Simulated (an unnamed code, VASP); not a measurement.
# NiTe (Imgreite): VASP beside the unnamed code, part 2 of 2

One calculation is typed for both programs; each brings its own data sets and cutoff. How far apart do they land? The cell is taken from a series of VASP runs on this material, whose earlier steps may have relaxed, scaled or displaced it; both programs get it as it stands.

VASP 6.6.1 and the unnamed code.

So far: Set-up; VASP: relaxation of cell and atoms, PBEsol.

## 3. The unnamed code: relaxation of cell and atoms, PBEsol

Level of this step: the unnamed code beside VASP: Kohn-Sham DFT, plane waves, PBEsol (unnamed code).

The unnamed code runs on its default PAW (the set named soft_2) files.

The same cell, functional, mesh and smearing now go to the unnamed code, which takes its cutoff from its data sets.

File input.yaml:

```yaml
crystal:
  lattice:
    - [3.9711755414, 0.0, 0.0]
    - [-1.9855877707, 3.4391389017, 0.0]
    - [0.0, 0.0, 5.1874739809]
  atoms:
    - { symbol: Te, position: [0.6666666667, 0.3333333333, 0.75] }
    - { symbol: Te, position: [0.3333333333, 0.6666666667, 0.25] }
    - { symbol: Ni, position: [0.0, 0.0, 0.5] }
    - { symbol: Ni, position: [0.0, 0.0, 0.0] }
hamiltonian:
  xc: pbesol
  pseudopotentials: { kind: paw }
magnetization:
  spin_polarized: true
kpoints:
  mp_grid: { grid: [12, 12, 6] }
scf:
  occupations: { method: gaussian, width: 0.05 }
relax:
  f_tol: 0.01
  max_steps: 60
  cell: { stress_tol: 0.05 }
output:
  forces: true
  stress: true
```

Run with:

```console
dft run input.yaml --threads 4 --pin off --max-ram 9216MiB --backend cpu --events-out ev --progress --plain --runs-dir out
```

Numbers of over 12 decimals in the logs are rounded to 6 here.

Log:

```text
Engine: dft, aarch64-unknown-linux-gnu
Pseudopotentials: kind: paw
Pseudopotential: Te, paw, valence charge 16, recommended cutoff 420 eV (normal), Te.paw
Pseudopotential: Ni, paw, valence charge 18, recommended cutoff 420 eV (normal), Ni.paw
Functional definition: PBEsol
  exchange = pbesol_x
  correlation = pbesol_c
Crystal: 4 atoms, lattice volume = 70.848 Å³
Basis set: ecut = 420 eV, 1409 PW (Γ), exchange–correlation on 54×54×72 points (8 copies of the dense FFT grid, shifted against one another)
Bands: 41, of which v1, the nominal top of the filled ones, is band 34 counted from 1 (33 counted from 0)
Symmetry: 24 space group operations
Space group: P63/mmc (ITA 194), of the structure as read, at distance tolerance 4.1e-5 Å
k-points: 76 of 864
Non-local potential: Te, projectors of the file, l = 0: 2, l = 1: 2, l = 2: 2, l = 3: 2
Non-local potential: Ni, projectors of the file, l = 0: 3, l = 1: 2, l = 2: 3, l = 3: 1
PAW form: soft (Blöchl's): semilocal exchange-correlation on the pseudo side does not see the compensation charge
PAW frozen core: Te, regenerated for the run's functional, and the local potential with it (the file was generated under x = pbe(κ = 0.804, μ = 0.219515), c = pbe(β = 0.066725))
PAW frozen core: Ni, regenerated for the run's functional, and the local potential with it (the file was generated under x = pbe(κ = 0.804, μ = 0.219515), c = pbe(β = 0.066725))
PAW one-centre angular grid: Te, 590 points (default); XC on 64 Gauss nodes
PAW one-centre angular grid: Ni, 590 points (default); XC on 64 Gauss nodes
Initial density: superposition of atomic densities (chi_scale 0.1, normalization cell, long waves kept (reshape's long-wave potential 0.00 eV rms))
Initial wavefunctions: pseudopotential atomic-orbital guess
Functional: x = pbesol(κ = 0.804, μ = 0.123457), c = pbesol(β = 0.046)
SCF iter   1: F=—  HF=-25419.753748 eV  |F-HF|=—  |Δ(HF+E_count)|=         —  Δρ=1.16e-1 (↑1.16e-1 ↓1.16e-1)  dr2=3.61e1  dr2_m=0.00e0  M=0.000 μB ∫|m|=0.000 μB  β_m=0.30  ethr=3.10e-3  ⟨swp⟩=6.1  Hψ=11176  notcnv=0  defer=3
preconditioner: auto → Kerker (q_TF=auto, 2.710 Å⁻¹)  [metal: Δε(μ)=0.004 eV  Ē_g=9.527 eV  σ=0.050 eV  W_gap=0.04  n_scr=22 (ndim 8)  ℏωp=25.0 eV  f_vac=0.000  D(μ)=3.17/eV (n_scr^D=22)]
spin=Collinear: Kerker preconditioning applied to the charge; magnetization (m = ρ↑ − ρ↓) channel mixes plain (no charge-response kernel on spin).
SCF iter   2: F=—  HF=-25415.238947 eV  |F-HF|=—  |Δ(HF+E_count)|=    4.51e0  Δρ=2.61e-2 (↑2.61e-2 ↓2.61e-2)  dr2=2.29e0  dr2_m=0.00e0  M=0.000 μB ∫|m|=0.000 μB  β_m=0.30  ethr=3.10e-3  ⟨swp⟩=3.6  Hψ=7193  notcnv=0  defer=183
SCF iter   3: F=—  HF=-25414.580068 eV  |F-HF|=—  |Δ(HF+E_count)|=   6.59e-1  Δρ=1.90e-2 (↑1.90e-2 ↓1.90e-2)  dr2=2.37e0  dr2_m=0.00e0  M=0.000 μB ∫|m|=0.000 μB  β_m=0.47  ethr=3.10e-3  ⟨swp⟩=2.1  Hψ=4741  notcnv=0  defer=171
SCF iter   4: F=—  HF=-25411.077380 eV  |F-HF|=—  |Δ(HF+E_count)|=    3.50e0  Δρ=1.40e-1 (↑6.44e-2 ↓1.40e-1)  dr2=3.71e0  dr2_m=6.63e0  M=3.890 μB ∫|m|=3.890 μB  ethr=3.10e-3  ⟨swp⟩=2.8  Hψ=4674  notcnv=0  defer=168
Mixer restart at iter 4: flushing history
SCF iter   5: F=—  HF=-25413.358899 eV  |F-HF|=—  |Δ(HF+E_count)|=         —  Δρ=7.55e-2 (↑7.55e-2 ↓2.88e-2)  dr2=1.31e0  dr2_m=1.65e0  M=1.321 μB ∫|m|=1.361 μB  β_m=0.47  ethr=3.10e-3  ⟨swp⟩=3.8  Hψ=11147  notcnv=0  defer=85
SCF iter   6: F=—  HF=-25413.721654 eV  |F-HF|=—  |Δ(HF+E_count)|=   3.63e-1  Δρ=6.93e-2 (↑2.97e-2 ↓6.93e-2)  dr2=9.36e-1  dr2_m=1.55e0  M=0.698 μB ∫|m|=0.762 μB  β_m=0.68  ethr=1.92e-3  ⟨swp⟩=2.1  Hψ=9323  notcnv=0  defer=275
SCF iter   7: F=—  HF=-25414.082488 eV  |F-HF|=—  |Δ(HF+E_count)|=   3.61e-1  Δρ=6.01e-2 (↑6.01e-2 ↓1.80e-2)  dr2=2.59e0  dr2_m=3.40e-1  M=0.597 μB ∫|m|=0.651 μB  β_m=0.33  ethr=1.38e-3  ⟨swp⟩=3.0  Hψ=13670  notcnv=0  defer=350
SCF iter   8: F=—  HF=-25413.848158 eV  |F-HF|=—  |Δ(HF+E_count)|=   2.34e-1  Δρ=1.49e-2 (↑6.21e-3 ↓1.49e-2)  dr2=5.01e-2  dr2_m=7.09e-2  M=0.319 μB ∫|m|=0.339 μB  β_m=0.59  ethr=1.38e-3  ⟨swp⟩=2.2  Hψ=10576  notcnv=0  defer=323
SCF iter   9: F=—  HF=-25413.853935 eV  |F-HF|=—  |Δ(HF+E_count)|=   5.78e-3  Δρ=6.71e-3 (↑4.14e-3 ↓6.71e-3)  dr2=6.99e-3  dr2_m=1.89e-2  M=0.240 μB ∫|m|=0.245 μB  β_m=0.72  ethr=7.37e-5  ⟨swp⟩=2.0  Hψ=7372  notcnv=0  defer=327
SCF iter  10: F=—  HF=-25413.857533 eV  |F-HF|=—  |Δ(HF+E_count)|=   3.60e-3  Δρ=1.82e-3 (↑1.82e-3 ↓1.25e-3)  dr2=2.70e-4  dr2_m=1.50e-3  M=0.123 μB ∫|m|=0.123 μB  β_m=0.86  ethr=1.03e-5  ⟨swp⟩=2.0  Hψ=8318  notcnv=0  defer=327
SCF iter  11: F=—  HF=-25413.858280 eV  |F-HF|=—  |Δ(HF+E_count)|=   7.47e-4  Δρ=9.80e-4 (↑9.80e-4 ↓2.64e-4)  dr2=4.88e-4  dr2_m=2.01e-4  M=0.058 μB ∫|m|=0.058 μB  β_m=0.93  ethr=3.97e-7  ⟨swp⟩=2.1  Hψ=9723  notcnv=0  defer=327
SCF iter  12: F=—  HF=-25413.858371 eV  |F-HF|=—  |Δ(HF+E_count)|=   9.09e-5  Δρ=1.82e-4 (↑1.22e-4 ↓1.82e-4)  dr2=9.92e-6  dr2_m=1.36e-5  M=0.019 μB ∫|m|=0.019 μB  β_m=0.97  ethr=3.97e-7  ⟨swp⟩=1.8  Hψ=7689  notcnv=0  defer=327
Mixer restart at iter 12: flushing history
[...]
SCF iter  17: F=—  HF=-25413.858391 eV  |F-HF|=—  |Δ(HF+E_count)|=   5.83e-8  Δρ=9.97e-6 (↑9.97e-6 ↓9.97e-6)  dr2=1.84e-7  dr2_m=0.00e0  M=0.000 μB ∫|m|=0.000 μB  β_m=0.66  ethr=3.53e-10  ⟨swp⟩=2.0  Hψ=5380  notcnv=0  defer=139
SCF iter  18: F=-25413.858391 eV  HF=-25413.858391 eV  |F-HF|=5.35e-10  |Δ(HF+E_count)|=   1.94e-8  Δρ=4.62e-7 (↑4.62e-7 ↓4.62e-7)  dr2=7.86e-10  dr2_m=0.00e0  M=0.000 μB ∫|m|=0.000 μB  ethr=1.47e-10  ⟨swp⟩=2.2  Hψ=6028  notcnv=0
SCF 1 converged in 18 iterations: F = -25413.858391 eV  dr2 = 7.86e-10
  greatest PAW one-centre occupation: 1.001 electrons in one spin orbital (limit 2), on the Ni atom at site 3 (counted from 0), in its partial waves of l = 1
the input gives no starting moments: this run first made a single point of its starting geometry. This run's own SCFs start from that state's density, with no starting moments from it.
Initial density: read from a saved state, or passed on in memory by an earlier SCF of this step, an earlier step, the calling program or the single point that the run made first
Stability of the state it starts from, as read at its close in the collinear treatment: not read negative (Ritz values of 1 − χ₀K, real part plus size of imaginary part, from 0.94 to 1.3, by its mixing steps under the symmetry group of the SCF that read it); nothing settles its magnetic order
iter 1 solved again at ethr=7.51e-8 eV; its pass at ethr=3.10e-3 eV (dr2=5.11e-5 eV) is discarded
SCF iter   1: F=—  HF=-25413.858391 eV  |F-HF|=—  |Δ(HF+E_count)|=         —  Δρ=4.98e-7 (↑4.98e-7 ↓4.98e-7)  dr2=9.56e-10  dr2_m=0.00e0  M=0.000 μB ∫|m|=0.000 μB  β_m=0.30  ethr=7.51e-8  ⟨swp⟩=3.5  Hψ=21319  notcnv=0
eigensolver tolerance schedule: the retry pair's looser diagonalisation over-reported the residual by 53426.63 of it (diagonalisation noise at an unbounded share of the residual, at the tolerance the schedule requests for it); recorded, not acted on — ethr = c·dr2/N_el stays at c = 1.0e-1
preconditioner: auto → Kerker (q_TF=auto, 2.710 Å⁻¹)  [metal: Δε(μ)=0.010 eV  Ē_g=8.174 eV  σ=0.050 eV  W_gap=0.11  n_scr=22 (ndim 8)  ℏωp=25.0 eV  f_vac=0.009  D(μ)=4.83/eV (n_scr^D=52)]
spin=Collinear: Kerker preconditioning applied to the charge; magnetization (m = ρ↑ − ρ↓) channel mixes plain (no charge-response kernel on spin).
SCF iter   2: F=-25413.858391 eV  HF=-25413.858391 eV  |F-HF|=6.18e-11  |Δ(HF+E_count)|=   1.96e-8  Δρ=7.17e-7 (↑7.17e-7 ↓7.17e-7)  dr2=1.25e-9  dr2_m=0.00e0  M=0.000 μB ∫|m|=0.000 μB  ethr=1.41e-12  ⟨swp⟩=4.0  Hψ=11079  notcnv=0
SCF 2 converged in 2 iterations: F = -25413.858391 eV  dr2 = 1.25e-9
relax step   1: F+E_penalty+E_count = -25413.85839091 eV  Δ(F+E_penalty+E_count) = +0.000e0 eV  max|allowed force component| = 9.252e-18 eV/Å  Δτ_max = 0.0000 Å  P = -0.122 GPa  Ω = 70.848 Å³  (2 SCF iters, dr2 threshold 1.00e-7 eV, accepted)
[...]
relax step   2: F+E_penalty+E_count = -25413.85844875 eV  Δ(F+E_penalty+E_count) = -5.784e-5 eV  max|allowed force component| = 1.460e-17 eV/Å  Δτ_max = 0.0000 Å  P = +0.034 GPa  Ω = 70.754 Å³  energy of the carried Pulay correction = +2.826e-5 eV  (6 SCF iters, dr2 threshold 6.24e-8 eV, accepted)
[...]
relax step   3: F+E_penalty+E_count = -25413.85842263 eV  Δ(F+E_penalty+E_count) = +2.613e-5 eV  max|allowed force component| = 1.489e-17 eV/Å  Δτ_max = 0.0000 Å  P = +0.034 GPa  Ω = 70.754 Å³  stress off target by 4.62e-2 GPa  SCF on the basis re-selected at this cell (its energy is not comparable with the rows above)  (6 SCF iters)
basis re-selected at this cell: Δ(F+E_penalty+E_count) = +2.613e-5 eV, ΔP = +0.000 GPa vs the last step (what re-selecting the basis moved, of the pressure what is left beyond the Pulay correction that the steps carried, after the strain that the cell walked since its last selection, with what the two solves' SCF thresholds leave and, on support functions, any second-order correction that the steps lacked; it is no m [...]
SCF converged after 6 iterations
Magnetization: 0.0000 μB (34.0000 up, 34.0000 down)
Absolute magnetization: 0.0000 μB (∫|ρ↑−ρ↓|)
Spin contamination: 0.0000 ħ² per cell (⟨S²⟩ above its minimum at these occupations)
Per-site moments (μB) at R_I (Å): [(0.0, 1.086123), (0.0, 1.086123), (0.0, 1.069244), (0.0, 1.069244)]
Free energy (F): -25413.858423 eV
Harris-Foulkes:  -25413.858423 eV  (|F-HF|=0.00e0)
Internal energy: -25413.852372 eV  (E = F + TS)
E sigma→0 (E₀):  -25413.855397 eV
Entropy (-TS):   -0.006051 eV (-1.513 meV/atom)
Fermi energy:    15.360190 eV
--- Per-component energies (eV) ---
  E_band       = -1009.071934
  E_kinetic    = 936.964001
  E_local      = -10195.206007  (includes V_loc(G=0)·N_el)
  E_nonlocal   = 671.113639
  E_hartree    = 4919.399425
  E_xc         = -417.669834
  E_vxc        = -429.723666  (∫ρ·V_xc dr)
  E_paw        = -12372.396300  (= ΣΔE_a)
  E_vpaw       = -1831.019280  (= ΣTr[D̂ρ^β])
  E_aug_tail   = 0.000603  (compensation charges beyond the density's cutoff)
  E_ewald      = -8957.202107
  E_core_change = 1.144208  (= ΣΔE_core)
  E_smearing   = -0.006051  (= −TS)
  E_closure    = -0.000000  (closes the sum)
  Σ components = -25413.858423   (vs F -25413.858423, Δ=0.00e0)
--- Forces (eV/Å), atoms counted from 1 ---
  atom   1  Te     0.00000000    -0.00000000     0.00000000
  atom   2  Te     0.00000000     0.00000000     0.00000000
  atom   3  Ni     0.00000000     0.00000000    -0.00000000
  atom   4  Ni    -0.00000000     0.00000000     0.00000000
  max |Σ_I F_I| component: 3.47e-18 eV/Å
--- Stress (GPa, compression-positive) ---
        0.046244       0.000000       0.000000
        0.000000       0.046244       0.000000
        0.000000       0.000000       0.009600
  P = ⅓ Tr σ = 0.0340 GPa (0.340 kbar)
--- Relaxed structure (2 steps of the walk, 2 accepted, 1 SCFs on fresh bases) ---
  F+E_penalty+E_count = -25413.85842263 eV   max|allowed force component| = 1.489e-17 eV/Å   (the final SCF, on the basis selected at the relaxed cell)
  cell:  # Å, volume = 70.7536 Å³
    - [3.969788, 0.0, 0.0]
    - [-1.984894, 3.437937, 0.0]
    - [0.0, 0.0, 5.184216]
  atoms:
    - { symbol: Te, position: [0.666667, 0.333333, 0.75] }
    - { symbol: Te, position: [0.333333, 0.666667, 0.25] }
    - { symbol: Ni, position: [0, 0, 0.5] }
    - { symbol: Ni, position: [0, 0, 0.0] }
```

Wall time 14 s (4 threads of Arm Neoverse V1, shared host); peak memory 0.61 GiB.

## 4. Differences

Known differences besides the potentials themselves: both relaxations stop at a tolerance, which leaves soft axes loose, and VASP keeps its plane-wave basis; the data sets hold 68 valence electrons in the unnamed code (default PAW (the set named soft_2) files) and 32 in VASP; the cutoff is 420 eV in the unnamed code and 450 eV in VASP; the unnamed code makes its cores anew for this functional, VASP keeps those of its PBE data sets; the unnamed code adds a Pulay correction to the stress that steers its cell, VASP none. Total energies have different zeros and are not compared.

Both answers:

```
                                         quantity  unnamed  VASP  difference
                                      volume (Å³)   70.75  70.76     +0.00 %
edge a after relaxation, in the typed setting (Å)   3.970  3.969     +0.01 %
edge c after relaxation, in the typed setting (Å)   5.184  5.186     -0.03 %
```

The walks stopped with 0.03 GPa left in the unnamed code and 0.01 GPa in VASP; each walk ends within a tolerance, so the volume difference is uncertain by about these residues over the bulk modulus, most in soft cells.

## 5. VASP: relaxation of cell and atoms, PBE

The relaxed volume is the usual yardstick between codes: its relative difference is about their pressure difference at one cell divided by the bulk modulus. The cell compared in this pair holds 74.78 Å³, against 70.85 Å³ for the pair before.

File INCAR:

```
SYSTEM = NiTe
PREC = Accurate
ENCUT = 450
EDIFF = 1E-06
NELM = 100
ISMEAR = 0
SIGMA = 0.05
LREAL = .FALSE.
ALGO = Normal
GGA = PE
NBANDS = 24
ISPIN = 2
MAGMOM = 0 0 0 0
LASPH = .TRUE.
LMAXMIX = 4
LORBIT = 11
LWAVE = .FALSE.
LCHARG = .FALSE.
KPAR = 8
IBRION = 2
NSW = 50
ISIF = 3
EDIFFG = -0.006
```

File POSCAR:

```
NiTe
1.0
    3.9961807659      0.0000000000      0.0000000000
   -1.9980903830      3.4607940614      0.0000000000
    0.0000000000      0.0000000000      5.4070133487
Te Ni
2 2
Direct
    0.6666666667      0.3333333333      0.7500000000
    0.3333333333      0.6666666667      0.2500000000
    0.0000000000      0.0000000000      0.5000000000
    0.0000000000      0.0000000000      0.0000000000
```

File KPOINTS:

```
Automatic mesh
0
Gamma
12 12 6
0 0 0
```

The projector-augmented-wave data sets are Te and Ni (PBE family, release 64).

Run with:

```console
mpirun -np 8 vasp_std
```

Log:

```text
[banner, memory and clock lines left out]
running    8 mpi-ranks, on    1 nodes
[...]
[... a notice as in an earlier step ...]

 LDA part: xc-table for (Slater+PW92), standard interpolation
 POSCAR, INCAR and KPOINTS ok, starting setup
[...]
entering main loop
       N       E                     dE             d eps       ncg     rms          rms(c)
DAV:   1     0.177051615779E+03    0.17705E+03   -0.12148E+04  7304   0.123E+03
DAV:   2    -0.793462538293E+01   -0.18499E+03   -0.17343E+03  7528   0.270E+02
DAV:   3    -0.186257438846E+02   -0.10691E+02   -0.10333E+02  9456   0.773E+01
DAV:   4    -0.189034550297E+02   -0.27771E+00   -0.27743E+00  8824   0.118E+01
[...]
DAV:  17    -0.179736239221E+02    0.64222E-05   -0.95110E-06 10080   0.350E-02    0.452E-02
DAV:  18    -0.179736184661E+02    0.54559E-05   -0.72144E-06 10208   0.389E-02    0.635E-03
DAV:  19    -0.179736180730E+02    0.39309E-06   -0.78483E-07  3960   0.692E-03
   1 F= -.17973618E+02 E0= -.17971037E+02  d E =-.179736E+02  mag=    -0.0000
[... from here on, the cycles between the ionic steps are left out ...]
   3 F= -.17982467E+02 E0= -.17979692E+02  d E =-.884909E-02  mag=    -0.0000
   4 F= -.17984410E+02 E0= -.17981552E+02  d E =-.194328E-02  mag=     0.0000
   5 F= -.17984883E+02 E0= -.17982047E+02  d E =-.241602E-02  mag=     0.0000
   6 F= -.17984883E+02 E0= -.17982046E+02  d E =-.241552E-02  mag=    -0.0000
   7 F= -.17984757E+02 E0= -.17981909E+02  d E =-.228968E-02  mag=     0.0000
   8 F= -.17984874E+02 E0= -.17982035E+02  d E =-.240706E-02  mag=    -0.0000
   9 F= -.17984880E+02 E0= -.17982042E+02  d E =-.241303E-02  mag=    -0.0000
  10 F= -.17984894E+02 E0= -.17982063E+02  d E =-.134185E-04  mag=     0.0000
  11 F= -.17984857E+02 E0= -.17982038E+02  d E =0.229485E-04  mag=     0.0000
  12 F= -.17984884E+02 E0= -.17982059E+02  d E =-.405496E-05  mag=     0.0000
  13 F= -.17984892E+02 E0= -.17982063E+02  d E =-.114810E-04  mag=    -0.0000
[...]
reached required accuracy - stopping structural energy minimisation
```

From OUTCAR (step 5):

```text
  Total       -0.0151582     -0.0151582     -0.0157870      0.0000000      0.0000000      0.0000000
  in kB       -0.3265886     -0.3265886     -0.3401375      0.0000000      0.0000000      0.0000000
  external PRESSURE =      -0.3311049 kB  Pullay stress =       0.0000000 kB

 POSITION                                       TOTAL-FORCE (eV/Angst)
 -----------------------------------------------------------------------------------
      2.01354      1.16252      3.97107         0.000000     -0.000000      0.000000
     -0.00000      2.32503      1.32369        -0.000000      0.000000      0.000000
     -0.00000      0.00000      2.64738        -0.000000      0.000000      0.000000
      0.00000      0.00000      0.00000        -0.000000      0.000000      0.000000
 -----------------------------------------------------------------------------------
    total drift:                               -0.000000      0.000000     -0.000000

  FREE ENERGIE OF THE ION-ELECTRON SYSTEM (eV)
  ---------------------------------------------------
  free  energy   TOTEN  =       -17.9848916804 eV

  energy  without entropy=      -17.9792351116  energy(sigma->0) =      -17.98206340

[... 3 parts as in an earlier step ...]

[... 2 further parts left out ...]
[key lines of the parts left out:]
E-fermi :   9.3659
```

## 6. The unnamed code: relaxation of cell and atoms, PBE

The same cell, functional, mesh and smearing now go to the unnamed code, which takes its cutoff from its data sets.

The cell is taken from a series of VASP runs on this material, whose earlier steps may have relaxed, scaled or displaced it; both programs get it as it stands.

input.yaml, the sections that differ from step 3:

```yaml
crystal:
  lattice:
    - [3.9961807659, 0.0, 0.0]
    - [-1.998090383, 3.4607940614, 0.0]
    - [0.0, 0.0, 5.4070133487]
  atoms:
    - { symbol: Te, position: [0.6666666667, 0.3333333333, 0.75] }
    - { symbol: Te, position: [0.3333333333, 0.6666666667, 0.25] }
    - { symbol: Ni, position: [0.0, 0.0, 0.5] }
    - { symbol: Ni, position: [0.0, 0.0, 0.0] }
hamiltonian:
  xc: pbe
  pseudopotentials: { kind: paw }
# magnetization, kpoints, scf, relax, output: as in step 3
```

Run with:

```console
dft run input.yaml --threads 4 --pin off --max-ram 9216MiB --backend cpu --events-out ev --progress --plain --runs-dir out
```

Log:

```text
[...]
Crystal: 4 atoms, lattice volume = 74.779 Å³
Basis set: ecut = 420 eV, 1471 PW (Γ), exchange–correlation on 54×54×80 points (8 copies of the dense FFT grid, shifted against one another)
Bands: 41, of which v1, the nominal top of the filled ones, is band 34 counted from 1 (33 counted from 0)
Symmetry: 24 space group operations
[...]
cell:  # Å, volume = 74.4216 Å³
    - [4.029819, 2.9110507586910034e-11, 0]
    - [-2.014909, 3.489925, 8.263586183213633e-19]
    - [0, 1.2910713555426823e-18, 5.291726]
  atoms:
    - { symbol: Te, position: [0.666667, 0.333333, 0.750000] }
    - { symbol: Te, position: [0.333333, 0.666667, 0.25] }
    - { symbol: Ni, position: [0, 0.0, 0.5] }
    - { symbol: Ni, position: [0, 0, 0] }
[key lines of the parts left out:]
SCF converged after 9 iterations
Magnetization: 0.0000 μB (34.0000 up, 34.0000 down)
Free energy (F): -25640.051520 eV
Fermi energy:    14.486600 eV
P = ⅓ Tr σ = -0.0132 GPa (-0.132 kbar)
```

Elapsed: 21 s, on 4 threads; peak memory 0.62 GiB.

## 7. Differences

Compared:

```
                                         quantity  unnamed  VASP  difference
                                      volume (Å³)   74.42  74.36     +0.08 %
edge a after relaxation, in the typed setting (Å)   4.030  4.027     +0.07 %
edge c after relaxation, in the typed setting (Å)   5.292  5.295     -0.06 %
```

The walks stopped with -0.01 GPa left in the unnamed code and -0.03 GPa in VASP; each walk ends within a tolerance, so the volume difference is uncertain by about these residues over the bulk modulus, most in soft cells.

## 8. What came out

```
difference in edge c after relaxation, in the typed setting (relaxation of cell and atoms, PBEsol) : -0.025 %
difference in volume (relaxation of cell and atoms, PBE)                                           : 0.079 %
```

What this shows: The difference in volume is 0.079 % (relaxation of cell and atoms, PBE), within the 1.2 % picked in this series as the mark of a large difference, as far as the stopping tolerances let one tell. Such differences can come from data sets, numerical settings and the points named under the comparisons, not from the functional's error against experiment.

[Lines on the potential files, build, host, timing and source positions are cut from VASP's logs without a mark.]

[Logs are printed without paths, hosts, clocks, repeated set-up lines and the standing remarks that a program may print on its own settings, such as how far it seeks lower states.]

[Hosts, paths, dates, database ids (printed as entryN), source tags and the programs' standing remarks are cut or masked in the printed files.]
